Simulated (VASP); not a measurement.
A run of VASP 6.6.1 is set up as follows.

Contents of INCAR:

```
PREC = Accurate ; ENCUT = 520
EDIFF = 1E-7 ; ISMEAR = 0
SIGMA = 0.1 ; LREAL = F
LASPH = T ; NELM = 80
ALGO = Normal ; ISIF = 2
LWAVE = F ; LCHARG = F
LDIPOL = T ; IDIPOL = 3
DIPOL = 0.5 0.5 0.356 ; GGA = PE
IBRION = 2 ; NSW = 36
EDIFFG = -0.025
```

KPOINTS

```
regular mesh
0
Gamma
  9 9 1
```

Contents of POSCAR:

```
Al3N
1.0
    2.8567582919      0.0000000000      0.0000000000
   -1.4283791460      2.4740252533      0.0000000000
    0.0000000000      0.0000000000     20.1013781961
Al N
3 1
Selective dynamics
Direct
    0.6666666667      0.3333333333      0.1989913309  F F F
    0.3333333333      0.6666666667      0.3134471576  F F F
    0.0000000000      0.0000000000      0.4278999237  F F F
    0.0000000000      0.5000000000      0.4817779450  F F T
```

Potentials or basis: VASP PAW PBE potentials, release 64 (Al, N).

Run with:

```bash
$ cat potpaw_PBE.64/Al/POTCAR potpaw_PBE.64/N/POTCAR > POTCAR
$ mpirun -np 1 vasp_std > vasp.out
```

Problem. Predict the band gap on the k mesh.

Solution. Zero (band 7 reaches 0.26 eV, above the bottom of band 8 at -1.57 eV).

Problem. What does it give for the energy gained by relaxing?

Solution. 23.3 meV/atom.

Step by step:
```tsv
step	energy change (eV)	largest force on free atoms (eV/Å)	pressure (GPa)
1	0.0000	1.3600	1.91
2	-0.0695	0.7327	2.97
3	-0.0933	0.0185	4.05
```

Run time: a run of the PBE relaxation behind this (4 atoms in its input) took 2.3 min (wall time) on one MPI rank of AMD EPYC 9R45 (Zen 5). The host was shared with other jobs, which can slow a run.
